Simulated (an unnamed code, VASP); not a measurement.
# Cross-check of AlCr2 between VASP and the unnamed code

Wanted: the spread between two codes on one cell, functional and k mesh. The cell comes out of the VASP series on this material, whose earlier steps may have relaxed, scaled or displaced it; both programs get it as it stands.

Method: plane waves, with VASP 6.6.1 beside it; relaxation of cell and atoms at PBEsol, in the unnamed code.

**1. The starting structure**

The structure is tetragonal, space group I4/mmm (No. 139). Conventional cell: a = 2.920 Å, b = 2.920 Å, c = 8.570 Å, α = 90.00°, β = 90.00°, γ = 90.00°. Nearest to Cr lie 4 Cr at 2.35 Å and 5 Al at 2.60 to 2.70 Å. Nearest to Al lie 10 Cr at 2.60 to 2.70 Å. Farther neighbours are not listed.

As a file:

```cif
data_structure
_symmetry_space_group_name_H-M 'P 1'
_symmetry_Int_Tables_number 1
_cell_length_a 4.7564
_cell_length_b 4.7564
_cell_length_c 4.7564
_cell_angle_alpha 144.248
_cell_angle_beta 144.248
_cell_angle_gamma 51.456
_cell_volume 36.53
loop_
_atom_site_label
_atom_site_type_symbol
_atom_site_fract_x
_atom_site_fract_y
_atom_site_fract_z
_atom_site_occupancy
Cr1 Cr 0.68481 0.68481 0.00000 1
Cr2 Cr 0.31519 0.31519 0.00000 1
Al3 Al 0.00000 0.00000 0.00000 1
```

**2. The unnamed code: relaxation of cell and atoms, PBEsol**

The unnamed code runs on its default PAW (the set named soft_2) files.

The relaxed volume is the usual yardstick between codes: its relative difference is about their pressure difference at one cell divided by the bulk modulus.

Input file input.yaml:

```yaml
crystal:
  lattice:
    - [-1.4600004604, 1.4600004604, 4.2848886579]
    - [1.4600004604, -1.4600004604, 4.2848886579]
    - [1.4600004604, 1.4600004604, -4.2848886579]
  atoms:
    - { symbol: Cr, position: [0.6848082579, 0.6848082579, 0.0], spin: 3.0 }
    - { symbol: Cr, position: [0.3151917421, 0.3151917421, 0.0], spin: -3.0 }
    - { symbol: Al, position: [0.0, 0.0, 0.0] }
hamiltonian:
  xc: pbesol
  pseudopotentials: { kind: paw }
magnetization:
  spin_polarized: true
kpoints:
  mp_grid: { grid: [16, 16, 16] }
scf:
  occupations: { method: methfessel_paxton, width: 0.15 }
relax:
  f_tol: 0.01
  max_steps: 60
  cell: { stress_tol: 0.05 }
output:
  forces: true
  stress: true
  write_density: true
  write_potential: true
  elf: true
  volumetric_format: npy
```

Started as:

```console
> dft run input.yaml --threads 4 --pin off --max-ram 9216MiB --backend cpu --events-out ev --progress --plain --runs-dir out
```

Numbers of over 12 decimals in the logs are rounded to 6 here.

What it wrote:

```text
Engine: dft, aarch64-unknown-linux-gnu
Pseudopotentials: kind: paw
Pseudopotential: Cr, paw, valence charge 14, recommended cutoff 420 eV (normal), Cr.paw
Pseudopotential: Al, paw, valence charge 3, recommended cutoff 420 eV (normal), Al.paw
Functional definition: PBEsol
  exchange = pbesol_x
  correlation = pbesol_c
Crystal: 3 atoms, lattice volume = 36.535 Å³
Basis set: ecut = 420 eV, 699 PW (Γ), exchange–correlation on 64×64×64 points (8 copies of the dense FFT grid, shifted against one another)
Bands: 23, of which v1, the nominal top of the filled ones, is band 16 counted from 1 (15 counted from 0)
Symmetry: 8 space group operations
Space group: I4mm (ITA 107), of the structure as read, at distance tolerance 3.3e-5 Å
Magnetic group: BNS 139.533 (UNI 1193), of the structure as read, at distance tolerance 3.3e-5 Å
k-points: 349 of 4096 (time reversal used)
Non-local potential: Cr, projectors of the file, l = 0: 3, l = 1: 2, l = 2: 3, l = 3: 1
Non-local potential: Al, projectors of the file, l = 0: 2, l = 1: 2, l = 2: 1
PAW form: soft (Blöchl's): semilocal exchange-correlation on the pseudo side does not see the compensation charge
PAW frozen core: Cr, regenerated for the run's functional, and the local potential with it (the file was generated under x = pbe(κ = 0.804, μ = 0.219515), c = pbe(β = 0.066725))
PAW frozen core: Al, regenerated for the run's functional, and the local potential with it (the file was generated under x = pbe(κ = 0.804, μ = 0.219515), c = pbe(β = 0.066725))
PAW one-centre angular grid: Cr, 590 points (default); XC on 64 Gauss nodes
PAW one-centre angular grid: Al, 110 points (default); XC on 64 Gauss nodes
Initial density: superposition of atomic densities (chi_scale 0.1, normalization cell)
Starting moments: Σ|m| = 6 μB on 2 of 3 sites
Starting magnetic order: antiferromagnet; an inversion exchanges its spin sublattices: spin-degenerate at every k-point
Initial wavefunctions: pseudopotential atomic-orbital guess
Functional: x = pbesol(κ = 0.804, μ = 0.123457), c = pbesol(β = 0.046)
SCF iter   1: F=—  HF=-7226.431233 eV  |F-HF|=—  |Δ(HF+E_count)|=         —  Δρ=1.09e-1 (↑1.09e-1 ↓1.09e-1)  dr2=1.09e1  dr2_m=1.21e0  M=0.000 μB ∫|m|=3.765 μB  β_m=0.30  ethr=3.10e-3  ⟨swp⟩=4.2  Hψ=59665  notcnv=0
Mixer restart at iter 1: flushing history
preconditioner: auto → Kerker (q_TF=auto, 2.655 Å⁻¹)  [metal: Δε(μ)=0.008 eV  Ē_g=7.220 eV  σ=0.150 eV  W_gap=0.03  n_scr=10 (ndim 8)  ℏωp=23.8 eV  f_vac=0.000  D(μ)=1.88/eV (n_scr^D=16)]
spin=Collinear: Kerker preconditioning applied to the charge; magnetization (m = ρ↑ − ρ↓) channel mixes plain (no charge-response kernel on spin).
SCF iter   2: F=—  HF=-7223.474321 eV  |F-HF|=—  |Δ(HF+E_count)|=    2.96e0  Δρ=5.71e-2 (↑5.71e-2 ↓5.71e-2)  dr2=2.77e0  dr2_m=4.17e-1  M=-0.000 μB ∫|m|=3.823 μB  β_m=0.44  ethr=3.10e-3  ⟨swp⟩=2.1  Hψ=35021  notcnv=0  defer=1330
SCF iter   3: F=—  HF=-7222.741509 eV  |F-HF|=—  |Δ(HF+E_count)|=   7.33e-1  Δρ=2.21e-2 (↑2.21e-2 ↓2.21e-2)  dr2=1.73e-1  dr2_m=1.08e-1  M=0.000 μB ∫|m|=3.608 μB  β_m=0.72  ethr=3.10e-3  ⟨swp⟩=3.0  Hψ=31742  notcnv=0  defer=1348
SCF iter   4: F=—  HF=-7223.461358 eV  |F-HF|=—  |Δ(HF+E_count)|=         —  Δρ=6.10e-2 (↑6.10e-2 ↓6.10e-2)  dr2=4.22e-2  dr2_m=1.24e0  M=0.000 μB ∫|m|=1.737 μB  β_m=0.72  ethr=5.58e-4  ⟨swp⟩=3.0  Hψ=34412  notcnv=0  defer=1362
Mixer restart at iter 4: flushing history
SCF iter   5: F=—  HF=-7223.322318 eV  |F-HF|=—  |Δ(HF+E_count)|=   1.39e-1  Δρ=3.17e-2 (↑3.17e-2 ↓3.17e-2)  dr2=3.14e-2  dr2_m=3.33e-1  M=0.000 μB ∫|m|=1.337 μB  β_m=0.86  ethr=1.36e-4  ⟨swp⟩=2.2  Hψ=28838  notcnv=0  defer=1362
SCF iter   6: F=—  HF=-7223.334758 eV  |F-HF|=—  |Δ(HF+E_count)|=   1.24e-2  Δρ=1.78e-2 (↑1.78e-2 ↓1.78e-2)  dr2=9.13e-2  dr2_m=7.72e-2  M=-0.000 μB ∫|m|=0.562 μB  β_m=0.69  ethr=1.01e-4  ⟨swp⟩=2.0  Hψ=32264  notcnv=0  defer=1356
SCF iter   7: F=—  HF=-7223.298700 eV  |F-HF|=—  |Δ(HF+E_count)|=   3.61e-2  Δρ=6.73e-3 (↑6.73e-3 ↓6.73e-3)  dr2=8.60e-4  dr2_m=1.50e-2  M=0.000 μB ∫|m|=0.387 μB  β_m=0.84  ethr=1.01e-4  ⟨swp⟩=2.0  Hψ=33166  notcnv=0  defer=1310
SCF iter   8: F=—  HF=-7223.299448 eV  |F-HF|=—  |Δ(HF+E_count)|=   7.48e-4  Δρ=1.49e-3 (↑1.49e-3 ↓1.49e-3)  dr2=1.14e-3  dr2_m=6.26e-4  M=-0.000 μB ∫|m|=0.076 μB  β_m=0.92  ethr=2.78e-6  ⟨swp⟩=2.1  Hψ=25986  notcnv=0  defer=1310
SCF iter   9: F=—  HF=-7223.299169 eV  |F-HF|=—  |Δ(HF+E_count)|=   2.79e-4  Δρ=4.16e-4 (↑4.16e-4 ↓4.16e-4)  dr2=7.49e-5  dr2_m=3.63e-5  M=-0.000 μB ∫|m|=0.023 μB  β_m=0.96  ethr=2.78e-6  ⟨swp⟩=2.0  Hψ=21492  notcnv=0  defer=1310
SCF iter  10: F=—  HF=-7223.299208 eV  |F-HF|=—  |Δ(HF+E_count)|=   3.94e-5  Δρ=1.54e-4 (↑1.54e-4 ↓1.54e-4)  dr2=2.81e-6  dr2_m=7.23e-6  M=-0.000 μB ∫|m|=0.006 μB  β_m=0.98  ethr=2.42e-7  ⟨swp⟩=2.0  Hψ=21694  notcnv=0  defer=1310
SCF iter  11: F=—  HF=-7223.283932 eV  |F-HF|=—  |Δ(HF+E_count)|=         —  Δρ=7.27e-5 (↑7.27e-5 ↓7.27e-5)  dr2=2.18e-6  dr2_m=3.41e-9  M=-0.000 μB ∫|m|=0.001 μB  β_m=0.98  ethr=9.08e-9  ⟨swp⟩=3.0  Hψ=28127  notcnv=0  defer=1310
Mixer restart at iter 11: flushing history
iteration 11: the input's own smearing fills from here on; a Gaussian of 0.15 eV has filled iterations ahead of it
[...]
SCF iter  17: F=—  HF=-7223.283931 eV  |F-HF|=—  |Δ(HF+E_count)|=   1.15e-9  S|Δr|=    0.00e0  Δρ=1.77e-6 (↑1.77e-6 ↓1.42e-6)  dr2=2.59e-10  dr2_m=7.97e-10  M=-0.000 μB ∫|m|=0.000 μB  β_m=0.92  ethr=2.25e-11  ⟨swp⟩=5.3  Hψ=57499  notcnv=0
SCF iter  18: F=—  HF=-7223.283931 eV  |F-HF|=—  |Δ(HF+E_count)|=  7.33e-10  S|Δr|=    0.00e0  Δρ=1.19e-6 (↑1.19e-6 ↓1.14e-6)  dr2=4.33e-11  dr2_m=4.45e-10  M=-0.000 μB ∫|m|=0.000 μB  β_m=0.96  ethr=1.00e-12  ⟨swp⟩=5.1  Hψ=57146  notcnv=0
SCF iter  19: F=-7223.283931 eV  HF=-7223.283931 eV  |F-HF|=8.73e-11  |Δ(HF+E_count)|=   1.07e-9  S|Δr|=    0.00e0  Δρ=3.04e-7 (↑3.04e-7 ↓3.01e-7)  dr2=9.17e-11  dr2_m=2.98e-12  M=0.000 μB ∫|m|=0.000 μB  ethr=1.00e-12  ⟨swp⟩=5.6  Hψ=58178  notcnv=0
WARN: the starting moments were not kept: the SCF closed with an absolute magnetisation of 2.2e-5 μB, where they sum to 6 μB in size (2 sites). That is at most 0.1 of that sum. Measured as dr2_m measures the in/out step, that magnetisation stands 2.4e-10 eV from none, at or under the dr2_threshold of 1.0e-7 eV: it is no larger than a step whose dr2_m would equal this threshold. The system may hold no moment; this SCF [...]
SCF 1 converged in 19 iterations: F = -7223.283931 eV  dr2 = 9.17e-11
  greatest PAW one-centre occupation: 1.000 electrons in one spin orbital (limit 2), on the Cr atom at site 1 (counted from 0), in its partial waves of l = 0
relax step   1: F+E_penalty+E_count = -7223.28393143 eV  Δ(F+E_penalty+E_count) = +0.000e0 eV  max|allowed force component| = 1.181e-2 eV/Å  Δτ_max = 0.0000 Å  P = +0.448 GPa  Ω = 36.535 Å³  (19 SCF iters, dr2 threshold 1.00e-7 eV, accepted)
[...]
relax step   2: F+E_penalty+E_count = -7223.28400564 eV  Δ(F+E_penalty+E_count) = -7.421e-5 eV  max|allowed force component| = 1.057e-2 eV/Å  Δτ_max = 0.0002 Å  P = +0.086 GPa  Ω = 36.599 Å³  energy of the carried Pulay correction = -3.066e-5 eV  (9 SCF iters, dr2 threshold 3.00e-7 eV, accepted)
[...]
relax step   3: F+E_penalty+E_count = -7223.28400620 eV  Δ(F+E_penalty+E_count) = -5.681e-7 eV  max|allowed force component| = 4.467e-4 eV/Å  Δτ_max = 0.0003 Å  P = -0.003 GPa  Ω = 36.612 Å³  energy of the carried Pulay correction = -3.684e-5 eV  (9 SCF iters, dr2 threshold 1.99e-8 eV, accepted)
[...]
relax step   4: F+E_penalty+E_count = -7223.28404174 eV  Δ(F+E_penalty+E_count) = -3.553e-5 eV  max|allowed force component| = 4.487e-4 eV/Å  Δτ_max = 0.0000 Å  P = -0.001 GPa  Ω = 36.612 Å³  stress off target by 1.61e-2 GPa  SCF on the basis re-selected at this cell (its energy is not comparable with the rows above)  (4 SCF iters)
basis re-selected at this cell: Δ(F+E_penalty+E_count) = -3.553e-5 eV, ΔP = +0.002 GPa vs the last step (what re-selecting the basis moved, of the pressure what is left beyond the Pulay correction that the steps carried, after the strain that the cell walked since its last selection, with what the two solves' SCF thresholds leave and, on support functions, any second-order correction that the steps lacked; it is no m [...]
SCF converged after 4 iterations
Stability not checked: this state was not tested for a lower state beside it, because cold or Methfessel-Paxton smearing, or corrected tetrahedra, fill the levels in a way that the test cannot read (fill_not_monotonic; see scf.lower_state_search)
Magnetization: -0.0000 μB (15.5000 up, 15.5000 down)
Absolute magnetization: 0.0000 μB (∫|ρ↑−ρ↓|, with the PAW one-centre terms)
Spin contamination: 0.0000 ħ² per cell (⟨S²⟩ above its minimum at these occupations)
Per-site moments (μB) at R_I (Å): [(-1.9539506645196588e-5, 0.969186), (1.9539145005497793e-5, 0.969186), (-1.8939413395156395e-10, 1.074131)]
Free energy (F): -7223.284042 eV
Harris-Foulkes:  -7223.284042 eV  (|F-HF|=1.46e-11)
Internal energy: -7223.281168 eV  (E = F + TS)
E sigma→0 (E₀):  -7223.283323 eV
Entropy (-TS):   -0.002874 eV (-0.958 meV/atom)
Fermi energy:    15.519573 eV
--- Per-component energies (eV) ---
  E_band       = -353.773733
  E_kinetic    = 715.969985
  E_local      = -3406.140672  (includes V_loc(G=0)·N_el)
  E_nonlocal   = 173.080065
  E_hartree    = 1518.244970
  E_xc         = -319.303615
  E_vxc        = -387.821325  (∫ρ·V_xc dr)
  E_paw        = -2791.463836  (= ΣΔE_a)
  E_vpaw       = -485.352386  (= ΣTr[D̂ρ^β])
  E_aug_tail   = 0.000670  (compensation charges beyond the density's cutoff)
  E_ewald      = -3114.007873
  E_core_change = 0.339138  (= ΣΔE_core)
  E_smearing   = -0.002874  (= −TS)
  E_closure    = 0.000000  (closes the sum)
  Σ components = -7223.284042   (vs F -7223.284042, Δ=0.00e0)
--- Forces (eV/Å), atoms counted from 1 ---
  atom   1  Cr     0.00000000     0.00000000     0.00044802
  atom   2  Cr    -0.00000000     0.00000000    -0.00044873
  atom   3  Al    -0.00000000     0.00000000     0.00000050
  max |Σ_I F_I| component: 2.13e-7 eV/Å
--- Stress (GPa, compression-positive) ---
        0.006422       0.000000       0.000000
        0.000000       0.006422       0.000000
        0.000000       0.000000      -0.016072
  P = ⅓ Tr σ = -0.0011 GPa (-0.011 kbar)
--- Band table (eV; the first three rows and the last of 698) ---
  k-point 0 ↑: bands = [... 12 lower, 14.8093, 15.4963, 15.4963, 15.6860, 15.6860, 15.8086, 17.8658, 18.0273, ... 3 higher]
  k-point 1 ↑: bands = [... 12 lower, 14.5830, 15.0949, 15.4652, 15.4847, 15.9386, 16.3397, 17.8717, 18.0571, ... 3 higher]
  k-point 2 ↑: bands = [... 12 lower, 14.2944, 14.4416, 15.3020, 15.4533, 16.3035, 16.8128, 17.6695, 18.4498, ... 3 higher]
  k-point 348 ↓: bands = [... 12 lower, 14.8472, 15.1708, 15.1708, 16.2716, 16.3693, 16.3693, 16.7225, 17.9662, ... 3 higher]
--- Relaxed structure (3 steps of the walk, 3 accepted, 1 SCFs on fresh bases) ---
  F+E_penalty+E_count = -7223.28404174 eV   max|allowed force component| = 4.487e-4 eV/Å   (the final SCF, on the basis selected at the relaxed cell)
  cell:  # Å, volume = 36.6122 Å³
    - [-1.461186, 1.461186, 4.287009]
    - [1.461186, -1.461186, 4.287009]
    - [1.461186, 1.461186, -4.287009]
  atoms:
    - { symbol: Cr, position: [0.684795, 0.684795, 0] }
    - { symbol: Cr, position: [0.315205, 0.315205, 0] }
    - { symbol: Al, position: [-1.3763427261639714e-9, -1.3763427261639714e-9, 0] }
```

It took 2 min on 4 threads of Arm Neoverse V1, shared host; peak memory 0.89 GiB.

(Continued in part 2 of 2.)

[Lines on the potential files, build, host, timing and source positions are cut from VASP's logs without a mark.]

[Logs are printed without paths, hosts, clocks, repeated set-up lines and the standing remarks that a program may print on its own settings, such as how far it seeks lower states.]

[Hosts, paths, dates, database ids (printed as entryN), source tags and the programs' standing remarks are cut or masked in the printed files.]
